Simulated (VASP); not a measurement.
These are PW91 GGA, VASP's PBE PAW potentials (set 64) (plane waves; VASP) values and carry that method's errors. For the first row: Numerical set-up: 520 eV cut-off, 15×15×15 Γ-centred mesh, first-order Methfessel-Paxton smearing of 0.10 eV, potentials Au.

```tsv
system	energy (eV/atom)
Au (fcc)	-3.2489
Au atom	-0.1743
```

Atoms are spin-polarised in a large box without symmetry, with the spin fixed by Hund's rule, and may not be in the lowest state of each functional; no zero-point energy is added.  Spin-orbit coupling is left out, which shifts such energies by up to tenths of an eV for the heavy elements here.

The cohesive energy of Au is the energy of the free atom less that of the crystal per atom: -0.1743 − (-3.2489) = 3.075 eV/atom. Measured: 3.830 eV/atom at 0 K (as given by Daniel Mejia-Rodriguez et al., Physical Review B (2018), arXiv:1807.09216; static lattice: zero-point vibration energy added).

The compound is Au in the fcc structure.
